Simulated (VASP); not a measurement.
# TaCo3 (Pm-3m) in VASP: further runs, part 2 of 2

VASP 6.6.1.

**3. Single point, PBEsol, collinear spin, typed start (volume scaled by 1.06)**

File INCAR:

```
  ALGO = Normal
  EDIFF = 1E-6
  ENCUT = 520
  GGA = PS
  ISIF = 2
  ISMEAR = -1
  ISPIN = 2
  LASPH = T
  LCHARG = F
  LMAXMIX = 4
  LORBIT = 11
  LREAL = F
  LWAVE = F
  MAGMOM = 0 2 2 2
  NBANDS = 31
  NELM = 150
  PREC = Accurate
  SIGMA = 0.05
```

File KPOINTS:

```
k-points
0
Gamma
  7 7 7
```

File POSCAR:

```
TaCo3
1.0
    3.7419790583      0.0000000000      0.0000000000
    0.0000000000      3.7419790583      0.0000000000
    0.0000000000      0.0000000000      3.7419790583
Ta Co
1 3
Direct
    0.0000000000      0.0000000000      0.0000000000
    0.5000000000      0.5000000000      0.0000000000
    0.5000000000      0.0000000000      0.5000000000
    0.0000000000      0.5000000000      0.5000000000
```

Potentials or basis: VASP PAW PBE potentials, release 64 (Ta_pv, Co).

Started as:

```sh
$ cat potpaw_PBE.64/Ta_pv/POTCAR potpaw_PBE.64/Co/POTCAR > POTCAR
$ mpirun -np 1 vasp_std > vasp.out
```

OUTCAR:

```text
EDIFF = 1E-6
   ENCUT = 520
   GGA = PS
   ISIF = 2
   ISMEAR = -1
   ISPIN = 2
   LASPH = T
   LORBIT = 11
   LREAL = F
   NELM = 150
   PREC = Accurate

 ion  position               nearest neighbor table
   1  0.000  0.000  0.000-   2 2.65   3 2.65   4 2.65   3 2.65   4 2.65   2 2.65   4 2.65   4 2.65
                             2 2.65   3 2.65   3 2.65   2 2.65
   2  0.500  0.500  0.000-   1 2.65   3 2.65   4 2.65   3 2.65   4 2.65   1 2.65   3 2.65   3 2.65
                             1 2.65   4 2.65   4 2.65   1 2.65
   3  0.500  0.000  0.500-   1 2.65   2 2.65   4 2.65   1 2.65   2 2.65   2 2.65   4 2.65   2 2.65
                             1 2.65   4 2.65   1 2.65   4 2.65
   4  0.000  0.500  0.500-   1 2.65   2 2.65   3 2.65   1 2.65   2 2.65   1 2.65   3 2.65   1 2.65
                             2 2.65   3 2.65   2 2.65   3 2.65

  LATTYP: Found a simple cubic cell.
 ALAT       =     3.7419790583
[... 1566 lines left out ...]

------------------------ aborting loop because EDIFF is reached ----------------------------------------

  FORCE on cell =-STRESS in cart. coord.  units (eV):
  Direction    XX          YY          ZZ          XY          YZ          ZX
  --------------------------------------------------------------------------------------
  -------------------------------------------------------------------------------------
  Total       -7.7558316     -7.7558316     -7.7558316     -0.0000000     -0.0000000      0.0000000
  in kB     -237.1564265   -237.1564265   -237.1564265     -0.0000000     -0.0000000      0.0000000
  external PRESSURE =    -237.1564265 kB  Pullay stress =       0.0000000 kB

 VOLUME and BASIS-vectors are now :
 -----------------------------------------------------------------------------
  energy-cutoff  :      520.00
  volume of cell :       52.40
      direct lattice vectors                 reciprocal lattice vectors
     3.741979058  0.000000000  0.000000000     0.267238267  0.000000000  0.000000000
     0.000000000  3.741979058  0.000000000     0.000000000  0.267238267  0.000000000
     0.000000000  0.000000000  3.741979058     0.000000000  0.000000000  0.267238267

 POSITION                                       TOTAL-FORCE (eV/Angst)
 -----------------------------------------------------------------------------------
      0.00000      0.00000      0.00000         0.000000      0.000000      0.000000
      1.87099      1.87099      0.00000         0.000000      0.000000      0.000000
      1.87099      0.00000      1.87099         0.000000      0.000000      0.000000
      0.00000      1.87099      1.87099         0.000000      0.000000      0.000000
 -----------------------------------------------------------------------------------
    total drift:                                0.000000      0.000000      0.000000

  FREE ENERGIE OF THE ION-ELECTRON SYSTEM (eV)
  ---------------------------------------------------
  free  energy   TOTEN  =       -36.3476990419 eV

  energy  without entropy=      -36.3126659384  energy(sigma->0) =      -36.33018249

 total charge

# of ion       s       p       d       tot
------------------------------------------
    1        0.387   6.184   2.223   8.794
    2        0.467   0.467   7.297   8.231
    3        0.467   0.467   7.297   8.231
    4        0.467   0.467   7.297   8.231
--------------------------------------------------
tot          1.787   7.586  24.115  33.488

 magnetization (x)

# of ion       s       p       d       tot
------------------------------------------
    1       -0.008  -0.023  -0.244  -0.275
    2       -0.006  -0.025   0.757   0.727
    3       -0.006  -0.025   0.757   0.727
    4       -0.006  -0.025   0.757   0.727
--------------------------------------------------
tot         -0.025  -0.097   2.027   1.905
```

OSZICAR:

```text
N       E                     dE             d eps       ncg     rms          rms(c)
DAV:   1     0.281348224405E+03    0.28135E+03   -0.17220E+04  2480   0.152E+03
DAV:   2    -0.229526934242E+02   -0.30430E+03   -0.28831E+03  2501   0.348E+02
DAV:   3    -0.405839994501E+02   -0.17631E+02   -0.16569E+02  2956   0.998E+01
DAV:   4    -0.409748907498E+02   -0.39089E+00   -0.38969E+00  2718   0.144E+01
DAV:   5    -0.409891071787E+02   -0.14216E-01   -0.14215E-01  3542   0.235E+00    0.264E+01
DAV:   6    -0.486945824855E+02   -0.77055E+01   -0.48732E+01  2768   0.106E+02    0.300E+01
DAV:   7    -0.366305587785E+02    0.12064E+02   -0.45076E+01  2976   0.644E+01    0.734E+00
DAV:   8    -0.363877594266E+02    0.24280E+00   -0.14030E+00  2713   0.874E+00    0.241E+00
DAV:   9    -0.363400177421E+02    0.47742E-01   -0.88670E-02  3392   0.308E+00    0.133E+00
DAV:  10    -0.363379633147E+02    0.20544E-02   -0.87383E-03  3205   0.784E-01    0.749E-01
DAV:  11    -0.363415723445E+02   -0.36090E-02   -0.29181E-03  3477   0.580E-01    0.710E-01
DAV:  12    -0.363435226663E+02   -0.19503E-02   -0.85004E-04  3743   0.282E-01    0.614E-01
DAV:  13    -0.363464315389E+02   -0.29089E-02   -0.22135E-02  3043   0.176E+00    0.326E-01
DAV:  14    -0.363476899292E+02   -0.12584E-02   -0.29878E-03  3098   0.685E-01    0.528E-02
DAV:  15    -0.363476954646E+02   -0.55354E-05   -0.55742E-05  2887   0.721E-02    0.311E-02
DAV:  16    -0.363476979727E+02   -0.25081E-05   -0.73257E-06  3357   0.219E-02    0.103E-02
DAV:  17    -0.363476990162E+02   -0.10435E-05   -0.91440E-07  1593   0.870E-03    0.485E-03
DAV:  18    -0.363476990419E+02   -0.25728E-07   -0.37567E-07  1303   0.653E-03
   1 F= -.36347699E+02 E0= -.36330182E+02  d E =-.350331E-01  mag=     1.7590
```

stdout:

```text
POSCAR found type information on POSCAR TaCo
 POSCAR found :  2 types and       4 ions
 scaLAPACK will be used
 -----------------------------------------------------------------------------
|                                                                             |
|                                                                             |
|     You enforced a specific xc type in the INCAR file but a different       |
|     I HOPE YOU KNOW WHAT YOU ARE DOING!                                     |
|                                                                             |
 -----------------------------------------------------------------------------

 LDA part: xc-table for (Slater+PW92), standard interpolation
 POSCAR, INCAR and KPOINTS ok, starting setup
 FFT: planning ... GRIDC
 FFT: planning ... GRID_SOFT
 FFT: planning ... GRID
 WAVECAR not read
 entering main loop
```

Wall time 37 s (1 thread of AMD EPYC 9R45 (Zen 5), shared host); peak memory 0.17 GiB.

Results:

- Free energy: -36.3477 eV
- Pressure: -23.7 GPa
- Band gap on the k mesh: none (metal or under the smearing width)
- Net moment: 1.76 μB per cell
- Site moments: Ta -0.28; Co +0.73 μB
- Valence electrons inside the program's atomic spheres: Ta 8.79; Co 8.23

Caveat: so large a pressure means that the cell lies far from this level's equilibrium, or that cutoff or potentials fall short; the potentials were made for another functional, which shifts forces and pressure.
